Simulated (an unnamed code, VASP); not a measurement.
## SiO2 in two plane-wave programs

Wanted: the spread between two codes on one cell, functional and k mesh.

Main program and level: unnamed code; plane waves, with VASP 6.6.1 beside it; zone-centre phonons at LDA and single point at HSE06.

### Step 1. The structure

Symmetry: P3_121, No. 152, trigonal system. The conventional cell has a = 4.873 Å, b = 4.873 Å, c = 5.374 Å, α = 90.00°, β = 90.00°, γ = 120.00°. Nearest to Si lie 4 O at 1.61 Å. Nearest to O lie 2 Si at 1.61 Å. Farther neighbours and most contacts between anions are not listed.

### Step 2. The unnamed code: zone-centre phonons, LDA

The unnamed code runs on its default PAW (the set named soft_2) files.

Second derivatives magnify differences that forces hide, and they need a tight electronic threshold.

Input file input.yaml:

```yaml
crystal:
  lattice:
    - [4.8732749174, 0.0, 0.0]
    - [-2.4366374587, 4.2203798857, 0.0]
    - [0.0, 0.0, 5.3737381189]
  atoms:
    - { symbol: Si, position: [0.4647579467, 0.0, 0.333333333] }
    - { symbol: Si, position: [0.0, 0.4647579467, 0.666666667] }
    - { symbol: Si, position: [0.5352420533, 0.5352420533, 0.0] }
    - { symbol: O, position: [0.4115043698, 0.2760296361, 0.2209321874] }
    - { symbol: O, position: [0.7239703639, 0.1354747336, 0.5542655204] }
    - { symbol: O, position: [0.8645252664, 0.5884956302, 0.8875988544] }
    - { symbol: O, position: [0.2760296361, 0.4115043698, 0.7790678126] }
    - { symbol: O, position: [0.1354747336, 0.7239703639, 0.4457344796] }
    - { symbol: O, position: [0.5884956302, 0.8645252664, 0.1124011456] }
hamiltonian:
  xc: lda
  pseudopotentials: { kind: paw }
kpoints:
  mp_grid: { grid: [5, 5, 4] }
scf:
  occupations: { method: fixed }
phonons:
  method: dfpt
  qpoints: [[0, 0, 0]]
  dielectric: true
  rigid_motions: translations
```

Started as:

```sh
$ dft run input.yaml --threads 4 --pin off --max-ram 9216MiB --backend cpu --events-out ev --progress --plain --runs-dir out
```

Numbers of over 12 decimals in the logs are rounded to 6 here.

What it wrote:

```text
Engine: dft, aarch64-unknown-linux-gnu
Pseudopotentials: kind: paw
Pseudopotential: Si, paw, valence charge 4, recommended cutoff 420 eV (normal), Si.paw
Pseudopotential: O, paw, valence charge 6, recommended cutoff 420 eV (normal), O.paw
Functional definition: SPW92
  exchange = slater_x
  correlation = pw_c
Crystal: 9 atoms, lattice volume = 110.522 Å³
Basis set: ecut = 420 eV, 2171 PW (Γ), exchange–correlation on 72×72×72 points (8 copies of the dense FFT grid, shifted against one another)
Bands: 33, of which v1, the nominal top of the filled ones, is band 24 counted from 1 (23 counted from 0)
Symmetry: 6 space group operations
k-points: 51 of 100 (irreducible under 1 space group operation, time reversal used)
Non-local potential: Si, projectors of the file, l = 0: 2, l = 1: 2, l = 2: 2
Non-local potential: O, projectors of the file, l = 0: 2, l = 1: 2, l = 2: 1
PAW form: soft (Blöchl's): semilocal exchange-correlation on the pseudo side does not see the compensation charge
PAW frozen core: Si, regenerated for the run's functional, and the local potential with it (the file was generated under x = pbe(κ = 0.804, μ = 0.219515), c = pbe(β = 0.066725))
PAW frozen core: O, regenerated for the run's functional, and the local potential with it (the file was generated under x = pbe(κ = 0.804, μ = 0.219515), c = pbe(β = 0.066725))
PAW one-centre angular grid: Si, 110 points (default); XC on 64 Gauss nodes
PAW one-centre angular grid: O, 110 points (default); XC on 64 Gauss nodes
Initial density: superposition of atomic densities (neutral atoms: chi_scale 0, normalization atom), corrected by the library's trained network
Initial wavefunctions: pseudopotential atomic-orbital guess
Functional: x = slater, c = lda
SCF iter   1: F=—  HF=-5168.217259 eV  |F-HF|=—  |Δ(HF+E_count)|=         —  Δρ=1.40e-2  dr2=1.94e-1  ethr=1.77e-3  ⟨swp⟩=5.0  Hψ=7676  notcnv=0  defer=328
preconditioner: auto → Resta (q_TF=auto, 2.374 Å⁻¹)  ε∞=3.2  [insulator: Δε(μ)=5.659 eV  Ē_g=16.609 eV  n_scr=22 (ndim 8)  ℏωp=24.5 eV  f_vac=0.098  ε∞_Penn≈3.2]
SCF iter   2: F=—  HF=-5168.161904 eV  |F-HF|=—  |Δ(HF+E_count)|=   5.54e-2  Δρ=3.70e-3  dr2=5.58e-3  ethr=4.05e-4  ⟨swp⟩=2.1  Hψ=3012  notcnv=0  defer=356
SCF iter   3: F=—  HF=-5168.160496 eV  |F-HF|=—  |Δ(HF+E_count)|=   1.41e-3  Δρ=1.73e-3  dr2=2.07e-3  ethr=1.16e-5  ⟨swp⟩=2.1  Hψ=2548  notcnv=0  defer=356
SCF iter   4: F=—  HF=-5168.159945 eV  |F-HF|=—  |Δ(HF+E_count)|=   5.51e-4  Δρ=1.60e-4  dr2=3.33e-5  ethr=4.32e-6  ⟨swp⟩=3.0  Hψ=2550  notcnv=0  defer=356
SCF iter   5: F=—  HF=-5168.159960 eV  |F-HF|=—  |Δ(HF+E_count)|=   1.53e-5  Δρ=2.75e-5  dr2=6.75e-7  ethr=6.94e-8  ⟨swp⟩=3.0  Hψ=2821  notcnv=0  defer=231
SCF iter   6: F=—  HF=-5168.159960 eV  |F-HF|=—  |Δ(HF+E_count)|=   1.46e-7  Δρ=5.26e-6  dr2=2.55e-8  ethr=1.41e-9  ⟨swp⟩=3.0  Hψ=2999  notcnv=0  defer=153
SCF iter   7: F=—  HF=-5168.159960 eV  |F-HF|=—  |Δ(HF+E_count)|=   2.74e-8  Δρ=9.63e-7  dr2=1.13e-9  ethr=5.31e-11  ⟨swp⟩=2.9  Hψ=2480  notcnv=0  defer=153
SCF iter   8: F=-5168.159960 eV  HF=-5168.159960 eV  |F-HF|=1.36e-11  |Δ(HF+E_count)|=  9.44e-10  Δρ=1.66e-7  dr2=2.88e-11  ethr=1.00e-12  ⟨swp⟩=16.0  Hψ=11696  notcnv=0
SCF 1 converged in 8 iterations: F = -5168.159960 eV  dr2 = 2.88e-11
  greatest PAW one-centre occupation: 0.858 electrons in one spin orbital (limit 2), on the O atom at site 8 (counted from 0), in its partial waves of l = 0
NSCF: frozen V_eff on 8 k-points
DFPT response loops at Γ: preconditioner auto → none (the input reference at scf.mixing.eps_inf says where Resta's filter doesn't serve); β = 0.50; Broyden in place of MSR1
SCF converged after 8 iterations
Free energy (F): -5168.159960 eV
Harris-Foulkes:  -5168.159960 eV  (|F-HF|=1.36e-11)
Internal energy: -5168.159960 eV  (E = F + TS)
E sigma→0 (E₀):  -5168.159960 eV
Fermi energy:    2.410715 eV
--- Per-component energies (eV) ---
  E_band       = -207.637111
  E_kinetic    = 1201.721601
  E_local      = -2888.203668  (includes V_loc(G=0)·N_el)
  E_nonlocal   = 376.604618
  E_hartree    = 1022.980476
  E_xc         = -602.711907
  E_vxc        = -705.366228  (∫ρ·V_xc dr)
  E_paw        = -2349.005925  (= ΣΔE_a)
  E_vpaw       = -238.370349  (= ΣTr[D̂ρ^β])
  E_aug_tail   = 0.015922  (compensation charges beyond the density's cutoff)
  E_ewald      = -1930.395599
  E_core_change = 0.834521  (= ΣΔE_core)
  E_smearing   = -0.000000  (= −TS)
  E_closure    = 0.000000  (closes the sum)
  Σ components = -5168.159960   (vs F -5168.159960, Δ=0.00e0)
--- Band table (eV; the first three rows and the last of 51) ---
  k-point 0: bands = [... 20 lower, 1.3791, 1.5815, 2.1322, 2.1322, 8.2248, 11.4650, 11.4650, 12.1057, ... 5 higher]
  k-point 1: bands = [... 20 lower, 1.2904, 1.7560, 2.2282, 2.3118, 8.8376, 11.3019, 11.4439, 11.5052, ... 5 higher]
  k-point 2: bands = [... 20 lower, 1.1508, 2.1339, 2.1339, 2.3521, 10.2014, 10.2014, 11.2181, 11.8872, ... 5 higher]
  k-point 50: bands = [... 20 lower, 1.4321, 1.6235, 2.0404, 2.3064, 10.1441, 11.4584, 11.8713, 12.0953, ... 5 higher]
--- Phonons (Γ-DFPT): 6 representative perturbations + reference, on 51 of 100 k-points (Σ response iterations 22) ---
  k mesh reduced under 1 symmetry operation, with k and −k counted as one. Each operation leaves every solved perturbation unchanged. A smaller set is not considered because the run solves the response to a homogeneous field
  ASR residual: 3.843e-5 → 0.000e0 eV/Å²; symmetrization residual: 2.851e-6 eV/Å²
  ASR residual per site (eV/Å²): 3.84e-5 3.84e-5 3.84e-5 3.36e-5 3.04e-5 3.79e-5 3.79e-5 3.36e-5 3.04e-5
  Γ frequencies (cm⁻¹): 0.00 0.00 0.00 131.41 131.41 224.18 256.28 256.28 337.45 341.44 374.60 374.60 434.43 434.43 455.26 482.28 690.27 690.27 766.99 791.20 791.20 1057.87 1057.87 1068.08 1073.05 1141.58 1141.58
  ε∞ (high-frequency dielectric tensor):
        2.523249     0.000000     0.000000
       -0.000000     2.523249     0.000000
       -0.000000     0.000000     2.557281
  ε⁰ (static dielectric tensor: ions relaxed, cell fixed):
        4.672990     0.000000     0.000000
        0.000000     4.672990     0.000000
        0.000000     0.000000     4.883569
  ε⁰ − ε∞ (ionic part):
        2.149741     0.000000     0.000000
        0.000000     2.149741     0.000000
        0.000000     0.000000     2.326289
  softest optical mode at Γ: 131.41 cm⁻¹; the repairs (sum rule, projections) moved no ω² at Γ by more than (1.44 cm⁻¹)²
  Born effective charges Z* (e; rows j = field, columns β = displacement):
    site 0:
         3.00224    0.00000    0.00000
        -0.00000    3.64543    0.32019
        -0.00000   -0.27694    3.45031
    site 1:
         3.48463    0.27851   -0.27730
         0.27851    3.16303   -0.16010
         0.23984    0.13847    3.45031
    site 2:
         3.48463   -0.27851    0.27730
        -0.27851    3.16303   -0.16010
        -0.23984    0.13847    3.45031
    site 3:
        -1.31332    0.50611   -0.31638
         0.44975   -2.01052    0.70113
        -0.24965    0.74415   -1.72515
    site 4:
        -1.42232   -0.51268   -0.44901
        -0.56904   -1.90152   -0.62456
        -0.51963   -0.58828   -1.72515
    site 5:
[...]
site 6:
[...]
site 7:
[...]
site 8:
[...]
Z* charge neutrality: 9.587e-6 e pre-enforcement
  k-mesh period / interband length: 21.5 Å / 0.98 Å = 21.90 at k = (0.0000, 0.0000, 0.0000), direct gap 6.093 eV — 14 or more, which is no proof of convergence
  optical modes at Γ without the LO–TO term, one row a degenerate level:
      ω (cm⁻¹)  modes    IR ((D/Å)²/amu)
[...]
optical modes at Γ + LO–TO along q̂ = [1.0000, 0.0000, 0.0000]:
      ω (cm⁻¹)  modes    IR ((D/Å)²/amu)
[...]
optical modes at Γ + LO–TO along q̂ = [0.0000, 1.0000, 0.0000]:
      ω (cm⁻¹)  modes    IR ((D/Å)²/amu)
[...]
optical modes at Γ + LO–TO along q̂ = [0.0000, 0.0000, 1.0000]:
      ω (cm⁻¹)  modes    IR ((D/Å)²/amu)
[...]
530.48      1             4.6412
        690.27      2             1.6433
        784.57      1             2.5300
        791.20      2             6.9970
       1057.87      2            81.4767
       1073.05      1             0.0000
       1141.58      2             1.8466
       1226.93      1            52.4087
--- Phonons (arbitrary-q DFPT): 1 explicit q-point ---
  q = [0, 0, 0] (of the zone-centre solve; hermiticity 1.06e-7, symmetrization 7.16e-9): -0.00 -0.00 -0.00 131.41 131.41 224.18 256.28 256.28 337.45 341.44 374.60 374.60 434.43 434.43 455.26 482.28 690.27 690.27 766.99 791.20 791.20 1057.87 1057.87 1068.08 1073.05 1141.58 1141.58
  sum rule: each row above includes the acoustic sum rule's correction from the zone centre's row sums; it moved no ω² by more than (0.81 cm⁻¹)²
```

It took 57 s on 4 threads of Arm Neoverse V1, shared host; peak memory 0.96 GiB.

(Part 1 of 4 ends here.)

[Lines on the potential files, build, host, timing and source positions are cut from VASP's logs without a mark.]

[Logs are printed without paths, hosts, clocks, repeated set-up lines and the standing remarks that a program may print on its own settings, such as how far it seeks lower states.]

[Hosts, paths, dates, database ids (printed as entryN), source tags and the programs' standing remarks are cut or masked in the printed files.]
